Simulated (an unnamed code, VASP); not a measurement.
## MgTe in two plane-wave programs

Wanted: the spread between two codes on one cell, functional and k mesh. The cell is taken from a series of runs on this material, whose earlier steps may have relaxed, scaled, displaced or heated it; both programs get it as it stands.

Program: the unnamed code. Level of theory: plane waves, with VASP 6.6.1 beside it; PBE. Results are calculated unless marked as measured.

## (1) The structure

It takes space group I-4m2 (No. 119, tetragonal). Conventional cell: a = 4.571 Å, b = 4.571 Å, c = 6.529 Å, α = 90.00°, β = 90.00°, γ = 90.00°. Te has 4 Mg at 2.81 Å nearest. Mg has 4 Te at 2.81 Å nearest. Farther neighbours and most contacts between anions are not listed.

As a file:

```xyz
2
Lattice="0.0000 3.2320 3.2643 3.2320 0.0000 3.2643 3.2320 3.2320 0.0000" Properties=species:S:1:pos:R:3 pbc="T T T"
Te    1.6160    1.6160    1.6322
Mg    0.0000    0.0000    0.0000
```

## (2) VASP: single point, PBE

A single point takes one fixed geometry, so differences don't come from the geometry; what else differs is listed under the comparison.

Lines of VASP's logs that name or quote its potential files are left out.

Input file INCAR:

```
SYSTEM = MgTe
ALGO = Normal ; EDIFF = 1E-7
ENCUT = 520 ; GGA = PE
ISIF = 2 ; ISMEAR = 0
LASPH = .TRUE. ; LCHARG = .FALSE.
LREAL = .FALSE. ; LWAVE = .FALSE.
NBANDS = 11 ; NELM = 60
PREC = Accurate ; SIGMA = 0.01
```

Input file POSCAR:

```
MgTe
1.0
    0.0000000000      3.2319988239      3.2643188121
    3.2319988239      0.0000000000      3.2643188121
    3.2319988239      3.2319988239      0.0000000000
Te Mg
1 1
Direct
    0.2500000000      0.2500000000      0.2500000000
    0.0000000000      0.0000000000      0.0000000000
```

Input file KPOINTS:

```
k-points
0
G
  7 7 7
  0 0 0
```

The projector-augmented-wave data sets are Te and Mg (PBE family, release 64).

Started as:

```console
mpirun -np 1 vasp_std > vasp.out
```

Numbers of over 12 decimals in the logs are rounded to 6 here.

The log of the run:

```text
[banner, memory and clock lines left out]
POSCAR found type information on POSCAR TeMg
 POSCAR found :  2 types and       2 ions
 LDA part: xc-table for (Slater+PW92), standard interpolation
 POSCAR, INCAR and KPOINTS ok, starting setup
 FFT: planning ... GRIDC
 FFT: planning ... GRID_SOFT
 FFT: planning ... GRID
 WAVECAR not read
 entering main loop
N       E                     dE             d eps       ncg     rms          rms(c)
DAV:   1     0.221271441094E+02    0.22127E+02   -0.30272E+03   896   0.547E+02
DAV:   2    -0.509641615667E+01   -0.27224E+02   -0.26269E+02  1037   0.820E+01
DAV:   3    -0.657517276915E+01   -0.14788E+01   -0.14771E+01  1088   0.210E+01
DAV:   4    -0.659824436887E+01   -0.23072E-01   -0.23070E-01  1084   0.311E+00
DAV:   5    -0.659884620233E+01   -0.60183E-03   -0.60183E-03  1051   0.473E-01    0.283E+00
DAV:   6    -0.642363061616E+01    0.17522E+00   -0.31762E-01   937   0.191E+00    0.184E+00
DAV:   7    -0.639897274926E+01    0.24658E-01   -0.20001E-01  1028   0.162E+00    0.947E-01
DAV:   8    -0.640257461078E+01   -0.36019E-02   -0.11838E-02   940   0.515E-01    0.195E-01
DAV:   9    -0.640245345609E+01    0.12115E-03   -0.48844E-04  1051   0.109E-01    0.839E-02
DAV:  10    -0.640261123242E+01   -0.15778E-03   -0.31878E-04   964   0.825E-02    0.460E-02
DAV:  11    -0.640260037954E+01    0.10853E-04   -0.34289E-05  1052   0.210E-02    0.689E-03
DAV:  12    -0.640260226841E+01   -0.18889E-05   -0.67159E-06   976   0.110E-02    0.711E-03
DAV:  13    -0.640260240752E+01   -0.13911E-06   -0.77313E-07  1048   0.374E-03    0.188E-03
DAV:  14    -0.640260238529E+01    0.22233E-07   -0.44312E-08  1015   0.109E-03
   1 F= -.64026024E+01 E0= -.64026024E+01  d E =-.587774E-45
```

OUTCAR, selected parts (step 2):

```text
 ion  position               nearest neighbor table
   1  0.250  0.250  0.250-   2 2.81   2 2.81   2 2.81   2 2.81
   2  0.000  0.000  0.000-   1 2.81   1 2.81   1 2.81   1 2.81

----------------------------------------------------------------------------------------

  volume of cell :      68.1969

  direct lattice vectors                    reciprocal lattice vectors
     0.000000000  3.231998824  3.264318812    -0.154703027  0.154703027  0.153171313
     3.231998824  0.000000000  3.264318812     0.154703027 -0.154703027  0.153171313
     3.231998824  3.231998824  0.000000000     0.154703027  0.154703027 -0.153171313

 Following reciprocal coordinates:
            Coordinates               Weight
  0.000000  0.000000  0.000000      1.000000
  0.142857  0.000000  0.000000      8.000000
  0.285714  0.000000  0.000000      8.000000
  0.428571 -0.000000  0.000000      8.000000
  0.142857  0.142857  0.000000      2.000000
  0.285714  0.142857  0.000000      8.000000
  0.428571  0.142857  0.000000      8.000000
 -0.428571  0.142857  0.000000      8.000000
 -0.285714  0.142857  0.000000      8.000000
 -0.142857  0.142857  0.000000      4.000000
  0.285714  0.285714  0.000000      2.000000
  0.428571  0.285714  0.000000      8.000000
 -0.428571  0.285714  0.000000      8.000000
 -0.285714  0.285714  0.000000      4.000000
  0.428571  0.428571  0.000000      2.000000
 -0.428571  0.428571  0.000000      4.000000
  0.142857  0.000000  0.142857      4.000000
  0.285714  0.000000  0.142857     16.000000
  0.428571 -0.000000  0.142857     16.000000
 -0.428571  0.000000  0.142857     16.000000
 -0.285714 -0.000000  0.142857     16.000000
 -0.142857  0.000000  0.142857      8.000000
  0.428571  0.285714  0.142857      8.000000
 -0.428571  0.285714  0.142857     16.000000
 [... further k-points ...]
   k-points           NKPTS =     40   k-points in BZ     NKDIM =     40   number of bands    NBANDS=     11
   number of dos      NEDOS =    301   number of ions     NIONS =      2
[...]
k-point     8 :      -0.4286    0.1429    0.0000
  band No.  band energies     occupation
      1      -7.7269      2.00000
      2      -1.2408      2.00000
      3       0.7511      2.00000
      4       1.3061      2.00000
      5       5.6342      0.00000
      6       6.9180      0.00000
      7       7.7784      0.00000
      8       9.3157      0.00000
      9      10.9802      0.00000
     10      11.1504      0.00000
     11      11.7717      0.00000

 k-point     9 :      -0.2857    0.1429    0.0000
  band No.  band energies     occupation
      1      -7.8733      2.00000
      2      -0.7509      2.00000
      3       0.7957      2.00000
      4       1.5135      2.00000
      5       5.8095      0.00000
      6       7.1914      0.00000
      7       7.7540      0.00000
      8       8.1950      0.00000
      9       9.5207      0.00000
     10      11.2409      0.00000
     11      12.1978      0.00000

 k-point    10 :      -0.1429    0.1429    0.0000
  band No.  band energies     occupation
      1      -8.1053      2.00000
      2       0.1559      2.00000
      3       1.1756      2.00000
      4       1.7112      2.00000
      5       5.6486      0.00000
      6       6.9676      0.00000
      7       7.5966      0.00000
      8       7.8484      0.00000
      9       9.1009      0.00000
     10      10.3310      0.00000
     11      11.9831      0.00000

 [... further k-points ...]

------------------------ aborting loop because EDIFF is reached ----------------------------------------

  FORCE on cell =-STRESS in cart. coord.  units (eV):
  Direction    XX          YY          ZZ          XY          YZ          ZX
  --------------------------------------------------------------------------------------
  augment   -26.01061   -26.01061   -26.00110    -0.00000    -0.00001    -0.00001
  -------------------------------------------------------------------------------------
  Total        0.1751033      0.1751033      0.1098239      0.0000000      0.0000000      0.0000000
  in kB        4.1137691      4.1137691      2.5801349      0.0000000      0.0000000      0.0000000
  external PRESSURE =       3.6025577 kB  Pullay stress =       0.0000000 kB

 VOLUME and BASIS-vectors are now :
 -----------------------------------------------------------------------------
  energy-cutoff  :      520.00
  volume of cell :       68.20
      direct lattice vectors                 reciprocal lattice vectors
     0.000000000  3.231998824  3.264318812    -0.154703027  0.154703027  0.153171313
     3.231998824  0.000000000  3.264318812     0.154703027 -0.154703027  0.153171313
     3.231998824  3.231998824  0.000000000     0.154703027  0.154703027 -0.153171313

 POSITION                                       TOTAL-FORCE (eV/Angst)
 -----------------------------------------------------------------------------------
      1.61600      1.61600      1.63216         0.000000      0.000000     -0.000000
      0.00000      0.00000      0.00000         0.000000      0.000000      0.000000
 -----------------------------------------------------------------------------------
    total drift:                                0.000000      0.000000      0.000000

  FREE ENERGIE OF THE ION-ELECTRON SYSTEM (eV)
  ---------------------------------------------------
  free  energy   TOTEN  =        -6.4026023853 eV

  energy  without entropy=       -6.4026023853  energy(sigma->0) =       -6.40260239

[... 14 further parts left out ...]
```

The run ends at a pressure of 0.36 GPa.

## (3) the unnamed code: single point, PBE

The unnamed code runs on its default PAW (the set named soft_2) files.

The same cell, functional and mesh now go to the unnamed code, which takes its cutoff from its data sets.

Input file input.yaml:

```yaml
crystal:
  lattice:
    - [0.0, 3.2319988239, 3.2643188121]
    - [3.2319988239, 0.0, 3.2643188121]
    - [3.2319988239, 3.2319988239, 0.0]
  atoms:
    - { symbol: Te, position: [0.25, 0.25, 0.25] }
    - { symbol: Mg, position: [0.0, 0.0, 0.0] }
kpoints:
  mp_grid: { grid: [7, 7, 7] }
scf:
  occupations: { method: fixed }
hamiltonian:
  xc: pbe
  pseudopotentials: { kind: paw }
output:
  optics:
    e_range: [0, 14]
    de: 0.05
    sigma: 0.1
    nscf_kmesh: { grid: [6, 6, 6] }
    bands: { spectra_wanted_up_to: 14 }
```

Started as:

```console
dft run input.yaml --threads 4 --pin off --max-ram 8192MiB --backend cpu --events-out ev --progress --plain --runs-dir out
```

The log of the run:

```text
Engine: dft, x86_64-unknown-linux-gnu
Pseudopotentials: kind: paw
Pseudopotential: Te, paw, valence charge 16, recommended cutoff 420 eV (normal), Te.paw
Pseudopotential: Mg, paw, valence charge 10, recommended cutoff 420 eV (normal), Mg.paw
Functional definition: PBE
  parameter kappa = 0.804
  parameter beta = 0.066725
  exchange = pbe_x(kappa = kappa, mu = beta*pi^2/3)
  correlation = pbe_c(beta = beta)
Crystal: 2 atoms, lattice volume = 68.197 Å³
Basis set: ecut = 420 eV, 1363 PW (Γ)
Bands: 17, of which v1, the nominal top of the filled ones, is band 13 counted from 1 (12 counted from 0)
Symmetry: 8 space group operations
Space group: I-4m2 (ITA 119), of the structure as read, at distance tolerance 4.1e-5 Å
k-points: 40 of 343 (time reversal used)
Non-local potential: Te, projectors of the file, l = 0: 2, l = 1: 2, l = 2: 2, l = 3: 2
Non-local potential: Mg, projectors of the file, l = 0: 3, l = 1: 2, l = 2: 1
PAW form: soft (Blöchl's): semilocal exchange-correlation on the pseudo side does not see the compensation charge
PAW one-centre angular grid: Te, 590 points (default); XC on 64 Gauss nodes
PAW one-centre angular grid: Mg, 110 points (default); XC on 64 Gauss nodes
Initial density: superposition of atomic densities (neutral atoms: chi_scale 0, normalization atom), corrected by the library's trained network
Initial wavefunctions: pseudopotential atomic-orbital guess
Functional: x = pbe(κ = 0.804, μ = 0.219515), c = pbe(β = 0.066725)
SCF iter   1: F=—  HF=-8905.523835 eV  |F-HF|=—  |Δ(HF+E_count)|=         —  Δρ=8.73e-4  dr2=9.68e-4  ethr=1.77e-3  ⟨swp⟩=5.0  Hψ=3077  notcnv=0  defer=76
preconditioner: auto → none  [insulator: Δε(μ)=2.354 eV  Ē_g=9.094 eV  n_scr=14 (ndim 8)  ℏωp=12.7 eV  f_vac=0.120  ε∞_Penn≈3.0]
SCF iter   2: F=—  HF=-8905.522169 eV  |F-HF|=—  |Δ(HF+E_count)|=   1.67e-3  Δρ=3.56e-4  dr2=8.73e-5  ethr=3.72e-6  ⟨swp⟩=2.5  Hψ=1592  notcnv=0  defer=78
SCF iter   3: F=—  HF=-8905.522169 eV  |F-HF|=—  |Δ(HF+E_count)|=   3.38e-7  Δρ=1.02e-4  dr2=5.01e-6  ethr=3.36e-7  ⟨swp⟩=2.0  Hψ=1219  notcnv=0  defer=78
SCF iter   4: F=—  HF=-8905.522171 eV  |F-HF|=—  |Δ(HF+E_count)|=   2.07e-6  Δρ=4.22e-5  dr2=8.84e-7  ethr=1.93e-8  ⟨swp⟩=2.0  Hψ=1040  notcnv=0  defer=57
SCF iter   5: F=—  HF=-8905.522172 eV  |F-HF|=—  |Δ(HF+E_count)|=   1.25e-6  Δρ=8.72e-6  dr2=4.70e-8  ethr=3.40e-9  ⟨swp⟩=2.0  Hψ=840  notcnv=0
SCF iter   6: F=—  HF=-8905.522172 eV  |F-HF|=—  |Δ(HF+E_count)|=   5.96e-8  Δρ=1.01e-6  dr2=6.00e-10  ethr=1.81e-10  ⟨swp⟩=2.2  Hψ=1162  notcnv=0
SCF iter   7: F=—  HF=-8905.522172 eV  |F-HF|=—  |Δ(HF+E_count)|=   2.04e-9  Δρ=1.78e-7  dr2=1.60e-11  ethr=2.31e-12  ⟨swp⟩=2.0  Hψ=1100  notcnv=0
SCF iter   8: F=-8905.522172 eV  HF=-8905.522172 eV  |F-HF|=0.00e0  |Δ(HF+E_count)|=  1.82e-12  Δρ=2.71e-8  dr2=2.21e-13  ethr=1.00e-12  ⟨swp⟩=5.4  Hψ=2557  notcnv=0
SCF 1 converged in 8 iterations: F = -8905.522172 eV  dr2 = 2.21e-13
  greatest PAW one-centre occupation: 1.000 electrons in one spin orbital (limit 2), on the Mg atom at site 1 (counted from 0), in its partial waves of l = 0
NSCF: frozen V_eff on 30 k-points
NSCF: frozen V_eff on 1 k-points
[...]
output.optics: what the bands over the 33 summed would add to eps1, eps2 and the energy-loss function is held between a lower and an upper bound (8 Lanczos steps). eps1, eps2 and their loss function (loss_summed_bands) are given on every row as the summed bands alone make them. Along an axis, on a row where the two bounds hold the loss function to about 1 % of the greater of itself and 0.5 % of |1/eps|, its cell (loss_completed) is given, with the completed eps1 and eps2 that it is formed of (a cell that is left empty reads nan in the table and null in the record). The two bounds hold it so along every axis on all 281 rows up to 14.000 eV. [rest of the remark cut]
SCF converged after 8 iterations
Free energy (F): -8905.522172 eV
Harris-Foulkes:  -8905.522172 eV  (|F-HF|=0.00e0)
Internal energy: -8905.522172 eV  (E = F + TS)
E sigma→0 (E₀):  -8905.522172 eV
Fermi energy:    4.215132 eV
--- Per-component energies (eV) ---
  E_band       = -670.551576
  E_kinetic    = 256.166629
  E_local      = -3322.109882  (includes V_loc(G=0)·N_el)
  E_nonlocal   = -214.129267
  E_hartree    = 1580.408129
  E_xc         = -153.133107
  E_vxc        = -141.367481  (∫ρ·V_xc dr)
  E_paw        = -4955.818040  (= ΣΔE_a)
  E_vpaw       = -409.927650  (= ΣTr[D̂ρ^β])
  E_aug_tail   = -0.000175  (compensation charges beyond the density's cutoff)
  E_ewald      = -2096.906460
  E_smearing   = -0.000000  (= −TS)
  E_closure    = 0.000000  (closes the sum)
  Σ components = -8905.522172   (vs F -8905.522172, Δ=0.00e0)
--- Band table (eV; the first three rows and the last of 40) ---
  k-point 0: bands = [... 9 lower, -5.9422, 4.1872, 4.2151, 4.2151, 6.5818, 9.6623, 9.6653, 9.6653]
  k-point 1: bands = [... 9 lower, -5.8478, 3.2667, 4.1047, 4.1302, 7.3383, 9.6242, 9.8662, 9.8744]
  k-point 2: bands = [... 9 lower, -5.6153, 1.9606, 3.9198, 3.9591, 7.6028, 9.9427, 9.9951, 10.6093]
  k-point 39: bands = [... 9 lower, -5.1819, 1.2703, 2.7112, 3.1547, 7.3890, 8.3645, 12.9611, 12.9940]
```

The job ended after 27 s (4 threads of AMD EPYC (Zen 3), shared host; peak memory 0.72 GiB).

In the SCF lines HF is the Harris–Foulkes energy and dr2 the Hartree energy of the density residual, in eV; the loop may stop once dr2 is under the threshold and the program's other checks hold. Hψ counts applications of the Hamiltonian.

## (4) Comparison

Known differences besides the potentials themselves: fixed occupations in the unnamed code, narrow Gaussian smearing in VASP; the data sets hold 26 valence electrons in the unnamed code (on its default PAW (the set named soft_2) files) and 8 in VASP; the cutoff is 420 eV in the unnamed code and 520 eV in VASP. Total energies have different zeros and are not compared.

Compared:

| quantity | unnamed code | VASP | difference |
| --- | --- | --- | --- |
| gap on the k mesh (eV) | 2.367 | 2.357 | +0.010 |

A gap on the mesh is an upper bound, since the band edges may lie between its points.

## (5) Summary of results

```json
{
 "difference in gap on the k mesh (single point, PBE)": "0.0096 eV"
}
```

**Reading.** The difference in gap on the k mesh is 0.0096 eV (single point, PBE), within the 0.08 eV picked in this series as the mark of a large difference. The data sets hold unlike numbers of valence electrons (26 in the unnamed code and 8 in VASP), so part of the differences may come from the potentials. Such differences can come from data sets, numerical settings and the points named under the comparisons, not from the functional's error against experiment.

[Lines on the potential files, build, host, timing and source positions are cut from VASP's logs without a mark.]

[Logs are printed without paths, hosts, clocks, repeated set-up lines and the standing remarks that a program may print on its own settings, such as how far it seeks lower states.]

[Hosts, paths, dates, database ids (printed as entryN), source tags and the programs' standing remarks are cut or masked in the printed files.]

[VASP runs that did not converge can be left out without a line of their own.]
